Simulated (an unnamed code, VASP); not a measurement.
# Cross-check of HfS2 between VASP and the unnamed code

Aim: how closely do two programs agree when they are given the same cell, functional and k mesh? The cell is taken from a series of runs on this material, whose earlier steps may have relaxed, scaled, displaced or heated it; both programs get it as it stands.

Program: the unnamed code. Level of theory: plane waves, with VASP 6.6.1 beside it; PBE with D3(BJ). Results are calculated unless marked as measured.

## 1. The structure

The structure is trigonal, space group P-3m1 (No. 164). The conventional cell has a = 3.613 Å, b = 3.613 Å, c = 5.595 Å, α = 90.00°, β = 90.00°, γ = 120.00°. Nearest to S lie 3 Hf at 2.54 Å. Hf has 6 S at 2.54 Å nearest. Farther neighbours and most contacts between anions are not listed.

Structure file:

```xyz
3
Lattice="3.6126 0.0000 0.0000 -1.8063 3.1286 0.0000 0.0000 0.0000 5.5951" Properties=species:S:1:pos:R:3 pbc="T T T"
S     1.8063    1.0429    4.1492
S     0.0000    2.0857    1.4459
Hf    0.0000    0.0000    0.0000
```

## 2. VASP: zone-centre phonons, PBE with D3(BJ)

Second derivatives magnify differences that forces hide, and they need a tight electronic threshold.

Lines of VASP's logs that name or quote its potential files are left out.

Input file INCAR:

```
SYSTEM = HfS2
PREC = Accurate
ENCUT = 500
EDIFF = 1E-08
NELM = 120
ISMEAR = 0
SIGMA = 0.01
LREAL = .FALSE.
ALGO = Normal
GGA = PE
IVDW = 12
NBANDS = 17
LASPH = .TRUE.
LORBIT = 11
LWAVE = .FALSE.
LCHARG = .FALSE.
ISIF = 2
IBRION = 6
NFREE = 2
POTIM = 0.015
NSW = 1
GGA_COMPAT = .FALSE.
EFERMI = MIDGAP
KPAR = 2
```

Input file POSCAR:

```
HfS2
1.0
    3.6126109461      0.0000000000      0.0000000000
   -1.8063054730      3.1286128533      0.0000000000
    0.0000000000      0.0000000000      5.5950711953
S Hf
2 1
Direct
    0.6666666672      0.3333333328      0.7415755551
    0.3333333328      0.6666666672      0.2584244449
    0.0000000000      0.0000000000      0.0000000000
```

Input file KPOINTS:

```
Automatic mesh
0
Gamma
12 12 8
0 0 0
```

Potentials, in the order of the species: S and Hf_pv (PBE family, release 64).

Command:

```console
$ mpirun -np 2 vasp_std
```

Numbers of over 12 decimals in the logs are rounded to 6 here.

The program printed:

```text
[banner, memory and clock lines left out]
running    2 mpi-ranks, on    1 nodes
 distrk:  each k-point on    1 cores,    2 groups
 distr:  one band on    1 cores,    1 groups

 POSCAR found type information on POSCAR S Hf
 POSCAR found :  2 types and       3 ions
 LDA part: xc-table for (Slater+PW92), standard interpolation
 POSCAR, INCAR and KPOINTS ok, starting setup
 FFT: planning ... GRIDC
 FFT: planning ... GRID_SOFT
 FFT: planning ... GRID
 WAVECAR not read
 entering main loop
       N       E                     dE             d eps       ncg     rms          rms(c)
DAV:   1     0.890282181380E+02    0.89028E+02   -0.10821E+04  4454   0.112E+03
DAV:   2    -0.196233959615E+02   -0.10865E+03   -0.10560E+03  5869   0.240E+02
DAV:   3    -0.245310574555E+02   -0.49077E+01   -0.48930E+01  6049   0.449E+01
DAV:   4    -0.245858139743E+02   -0.54757E-01   -0.54727E-01  6168   0.551E+00
DAV:   5    -0.245868737352E+02   -0.10598E-02   -0.10594E-02  6319   0.710E-01    0.501E+01
DAV:   6    -0.229201346972E+02    0.16667E+01   -0.47300E+00  5183   0.105E+01    0.372E+01
DAV:   7    -0.228787944005E+02    0.41340E-01   -0.16010E+00  6114   0.737E+00    0.354E+00
DAV:   8    -0.228275499758E+02    0.51244E-01   -0.23601E-01  5360   0.282E+00    0.178E+00
DAV:   9    -0.228239740264E+02    0.35759E-02   -0.27725E-02  5901   0.985E-01    0.669E-01
DAV:  10    -0.228241196640E+02   -0.14564E-03   -0.29980E-03  5630   0.297E-01    0.338E-01
DAV:  11    -0.228241784070E+02   -0.58743E-04   -0.14785E-04  5900   0.833E-02    0.214E-01
DAV:  12    -0.228241683625E+02    0.10045E-04   -0.39507E-05  5397   0.340E-02    0.298E-02
DAV:  13    -0.228241696703E+02   -0.13078E-05   -0.49076E-06  6055   0.130E-02    0.331E-03
DAV:  14    -0.228241698049E+02   -0.13459E-06   -0.40920E-07  5703   0.376E-03    0.404E-03
DAV:  15    -0.228241698265E+02   -0.21626E-07   -0.40323E-08  6148   0.116E-03    0.145E-03
DAV:  16    -0.228241698515E+02   -0.24959E-07   -0.16970E-08  4854   0.751E-04    0.482E-04
DAV:  17    -0.228241698422E+02    0.92825E-08   -0.50894E-10  2928   0.135E-04
   1 F= -.23878402E+02 E0= -.23878402E+02  d E =0.000000E+00
[... from here on, the cycles between the ionic steps are left out ...]
   2 F= -.23877838E+02 E0= -.23877838E+02  d E =0.000000E+00
   3 F= -.23877838E+02 E0= -.23877838E+02  d E =0.000000E+00
   4 F= -.23878225E+02 E0= -.23878225E+02  d E =0.000000E+00
   5 F= -.23876186E+02 E0= -.23876186E+02  d E =0.000000E+00
   6 F= -.23877943E+02 E0= -.23877943E+02  d E =0.000000E+00
   7 F= -.23877943E+02 E0= -.23877943E+02  d E =0.000000E+00
   8 F= -.23876610E+02 E0= -.23876610E+02  d E =0.000000E+00
 Finite differences progress:
  Degree of freedom:   4/  4
  Displacement:        1/  2
  Total:               7/  8
 bond charge predicted
       N       E                     dE             d eps       ncg     rms          rms(c)
DAV:   1    -0.228095548488E+02    0.12822E-01   -0.25959E+00  4462   0.125E+01    0.969E-01
DAV:   2    -0.228224491009E+02   -0.12894E-01   -0.15007E-01  5430   0.267E+00    0.417E-01
DAV:   3    -0.228224722857E+02   -0.23185E-04   -0.21317E-03  5890   0.384E-01    0.237E-01
DAV:   4    -0.228223841481E+02    0.88138E-04   -0.30871E-04  6265   0.103E-01    0.130E-01
DAV:   5    -0.228223743159E+02    0.98323E-05   -0.95719E-05  5537   0.696E-02    0.673E-02
DAV:   6    -0.228223759956E+02   -0.16798E-05   -0.83667E-06  6088   0.206E-02    0.380E-02
DAV:   7    -0.228223769487E+02   -0.95309E-06   -0.95894E-06  4809   0.161E-02    0.182E-02
DAV:   8    -0.228223765419E+02    0.40685E-06   -0.14749E-06  4871   0.686E-03    0.793E-03
DAV:   9    -0.228223765592E+02   -0.17384E-07   -0.35357E-07  5576   0.310E-03    0.260E-03
DAV:  10    -0.228223765657E+02   -0.64369E-08   -0.10371E-08  3773   0.667E-04
   9 F= -.23876610E+02 E0= -.23876610E+02  d E =0.000000E+00
 Finite differences progress:
  Degree of freedom:   4/  4
  Displacement:        2/  2
  Total:               8/  8
```

Parts of OUTCAR (step 2):

```text
ion  position               nearest neighbor table
   1  0.667  0.333  0.742-   3 2.54   3 2.54   3 2.54
   2  0.333  0.667  0.258-   3 2.54   3 2.54   3 2.54
   3  0.000  0.000  0.000-   1 2.54   2 2.54   2 2.54   1 2.54   1 2.54   2 2.54

  LATTYP: Found a hexagonal cell.
 ALAT       =     3.6126109461
 C/A-ratio  =     1.5487610703

 Subroutine GETGRP returns: Found 12 space group operations
 (whereof 12 operations were pure point group operations)

The static configuration has the point symmetry D_3d.

 Found    131 irreducible k-points:

   k-points           NKPTS =    131   k-points in BZ     NKDIM =    131   number of bands    NBANDS=     17

   dimension x,y,z NGX =    28 NGY =   28 NGZ =   42
   dimension x,y,z NGXF=    56 NGYF=   56 NGZF=   84

   ENCUT  =  500.0 eV  36.75 Ry    6.06 a.u.   6.59  6.59 10.20*2*pi/ulx,y,z

   NELECT =      22.0000    total number of electrons

 k-points in reciprocal lattice and weights: Automatic mesh
   0.00000000  0.00000000  0.00000000       0.001
   0.08333333  0.00000000  0.00000000       0.005
   0.16666667  0.00000000  0.00000000       0.005
   0.25000000  0.00000000  0.00000000       0.005
   0.33333333  0.00000000  0.00000000       0.005
   0.41666667  0.00000000  0.00000000       0.005
   0.50000000  0.00000000  0.00000000       0.003
   0.08333333  0.08333333  0.00000000       0.005
   0.16666667  0.08333333  0.00000000       0.010
[...]
0.33333333  0.25000000  0.50000000       0.010
   0.33333333  0.33333333  0.50000000       0.002

 Edisp (eV)   -1.05423

 average (electrostatic) potential at core
       1 -86.6994       2 -86.6317       3 -38.6243

 E-fermi :   4.5433

 k-point     1 :       0.0000    0.0000    0.0000
  band No.  band energies     occupation
    ...
      7       1.0509      2.00000
      8       1.0509      2.00000
      9       3.8139      2.00000
     10       3.8139      2.00000
     11       4.1837      2.00000
     12       5.8641      0.00000
     13       5.8641      0.00000
     14       6.4651      0.00000
     15       9.1112      0.00000
     16       9.1112      0.00000
    ...

 k-point     2 :       0.0833    0.0000    0.0000
  band No.  band energies     occupation
    ...
      7       0.9722      2.00000
      8       1.0947      2.00000
      9       3.2688      2.00000
     10       3.5990      2.00000
     11       4.1342      2.00000
     12       5.8873      0.00000
     13       6.1095      0.00000
     14       6.5865      0.00000
     15       8.8533      0.00000
     16       9.1155      0.00000
    ...

 k-point     3 :       0.1667    0.0000    0.0000
  band No.  band energies     occupation
    ...
      7       0.8069      2.00000
      8       1.2074      2.00000
      9       2.1879      2.00000
     10       3.1784      2.00000
     11       3.8820      2.00000
     12       5.7171      0.00000
     13       6.5970      0.00000
     14       6.9155      0.00000
     15       8.9808      0.00000
     16       9.2147      0.00000
    ...

 Edisp (eV)   -1.05423

  Total      -0.24842    -0.24842     0.41581    -0.00000     0.00000     0.00000
  in kB      -6.29386    -6.29386    10.53471    -0.00000     0.00000     0.00000
  external pressure =       -0.68 kB  Pullay stress =        0.00 kB

  energy-cutoff  :      500.00
  volume of cell :       63.24
      direct lattice vectors                 reciprocal lattice vectors
     3.612610946  0.000000000  0.000000000     0.276808108  0.159815236  0.000000000
    -1.806305473  3.128612853  0.000000000     0.000000000  0.319630471  0.000000000
     0.000000000  0.000000000  5.595071195     0.000000000  0.000000000  0.178728736

 POSITION                                       TOTAL-FORCE (eV/Angst)
 -----------------------------------------------------------------------------------
      1.80631      1.04287      4.14917        -0.000000      0.000000     -0.052413
     -0.00000      2.08574      1.44590         0.000000     -0.000000     -0.186655
      0.00000      0.00000     -0.01500         0.000000      0.000000      0.239068
 -----------------------------------------------------------------------------------
    total drift:                                0.000001      0.000000      0.000186

  FREE ENERGIE OF THE ION-ELECTRON SYSTEM (eV)
  ---------------------------------------------------
  free  energy   TOTEN  =       -23.8766095681 eV

  energy  without entropy=      -23.8766095681  energy(sigma->0) =      -23.87660957

 Eigenvectors and eigenvalues of the dynamical matrix
 ----------------------------------------------------

   1 f  =   10.071182 THz    63.279102 2PiTHz  335.938466 cm-1    41.651043 meV
             X         Y         Z           dx          dy          dz
      1.806305  1.042871  4.149168     0.000000   -0.000000    0.707107
     -0.000000  2.085742  1.445903    -0.000000    0.000000   -0.707107
      0.000000  0.000000  0.000000    -0.000000   -0.000000    0.000000

   2 f  =    9.083510 THz    57.073374 2PiTHz  302.993268 cm-1    37.566360 meV
             X         Y         Z           dx          dy          dz
      1.806305  1.042871  4.149168    -0.000000   -0.000000   -0.606446
     -0.000000  2.085742  1.445903    -0.000000   -0.000000   -0.606446
      0.000000  0.000000  0.000000     0.000000    0.000000    0.514243

   3 f  =    7.802585 THz    49.025086 2PiTHz  260.266212 cm-1    32.268883 meV
             X         Y         Z           dx          dy          dz
      1.806305  1.042871  4.149168    -0.556671   -0.436025   -0.000000
     -0.000000  2.085742  1.445903     0.556671    0.436025    0.000000
      0.000000  0.000000  0.000000    -0.000000   -0.000000   -0.000000

   4 f  =    7.802585 THz    49.025086 2PiTHz  260.266212 cm-1    32.268883 meV
             X         Y         Z           dx          dy          dz
      1.806305  1.042871  4.149168    -0.436025    0.556671    0.000000
     -0.000000  2.085742  1.445903     0.436025   -0.556671   -0.000000
      0.000000  0.000000  0.000000     0.000000    0.000000    0.000000

   5 f  =    4.594259 THz    28.866580 2PiTHz  153.247981 cm-1    19.000319 meV
             X         Y         Z           dx          dy          dz
      1.806305  1.042871  4.149168    -0.477341   -0.373877    0.000000
     -0.000000  2.085742  1.445903    -0.477341   -0.373877   -0.000000
      0.000000  0.000000  0.000000     0.405055    0.317259   -0.000000

   6 f  =    4.594259 THz    28.866580 2PiTHz  153.247981 cm-1    19.000319 meV
             X         Y         Z           dx          dy          dz
      1.806305  1.042871  4.149168    -0.373877    0.477341    0.000000
     -0.000000  2.085742  1.445903    -0.373877    0.477341   -0.000000
      0.000000  0.000000  0.000000     0.317259   -0.405055    0.000000

   7 f/i=    0.001205 THz     0.007569 2PiTHz    0.040181 cm-1     0.004982 meV
             X         Y         Z           dx          dy          dz
      1.806305  1.042871  4.149168    -0.000000   -0.000000    0.363625
     -0.000000  2.085742  1.445903    -0.000000   -0.000000    0.363625
      0.000000  0.000000  0.000000    -0.000000   -0.000000    0.857645

   8 f/i=    0.002051 THz     0.012889 2PiTHz    0.068428 cm-1     0.008484 meV
             X         Y         Z           dx          dy          dz
      1.806305  1.042871  4.149168     0.363165    0.021737    0.000000
     -0.000000  2.085742  1.445903     0.363165    0.021737    0.000000
      0.000000  0.000000  0.000000     0.855951    0.051233    0.000000

   9 f/i=    0.002051 THz     0.012889 2PiTHz    0.068428 cm-1     0.008484 meV
             X         Y         Z           dx          dy          dz
      1.806305  1.042871  4.149168     0.021737   -0.363165   -0.000000
     -0.000000  2.085742  1.445903     0.021737   -0.363165   -0.000000
      0.000000  0.000000  0.000000     0.051233   -0.855951   -0.000000

 ELASTIC MODULI CONTR FROM IONIC RELAXATION (kBar)
 Direction    XX          YY          ZZ          XY          YZ          ZX
 --------------------------------------------------------------------------------
 XX        -472.9854   -309.6773   -589.3077     -0.0000    243.7727      0.0000
 YY        -309.6773   -472.9854   -589.3077     -0.0000   -243.7727     -0.0000
 ZZ        -589.3077   -589.3077   -887.4411     -0.0000     -0.0000     -0.0000
 XY          -0.0000     -0.0000     -0.0000    -81.6540     -0.0000    243.7726
 YZ         243.7727   -243.7727     -0.0000     -0.0000   -727.7674     -0.0000
 ZX           0.0000     -0.0000     -0.0000    243.7726     -0.0000   -727.7666
 --------------------------------------------------------------------------------

 total charge
# of ion       s       p       d       tot
------------------------------------------
    1        1.343   2.431   0.000   3.775
    2        1.343   2.431   0.000   3.775
    3        0.312   6.533   1.454   8.299
--------------------------------------------------
tot          2.999  11.396   1.454  15.849

[... 3 further parts left out ...]
```

Harder data sets than Hf_pv exist (the GW ones), and pressures, volumes and forces can shift noticeably with them.

Levels, forces or a CONTCAR printed for this step are those of its last displaced cell, not of the structure at rest.

(Part 1 of 2 ends here.)

[Lines on the potential files, build, host, timing and source positions are cut from VASP's logs without a mark.]

[Logs are printed without paths, hosts, clocks, repeated set-up lines and the standing remarks that a program may print on its own settings, such as how far it seeks lower states.]

[Hosts, paths, dates, database ids (printed as entryN), source tags and the programs' standing remarks are cut or masked in the printed files.]

[VASP runs that did not converge can be left out without a line of their own.]
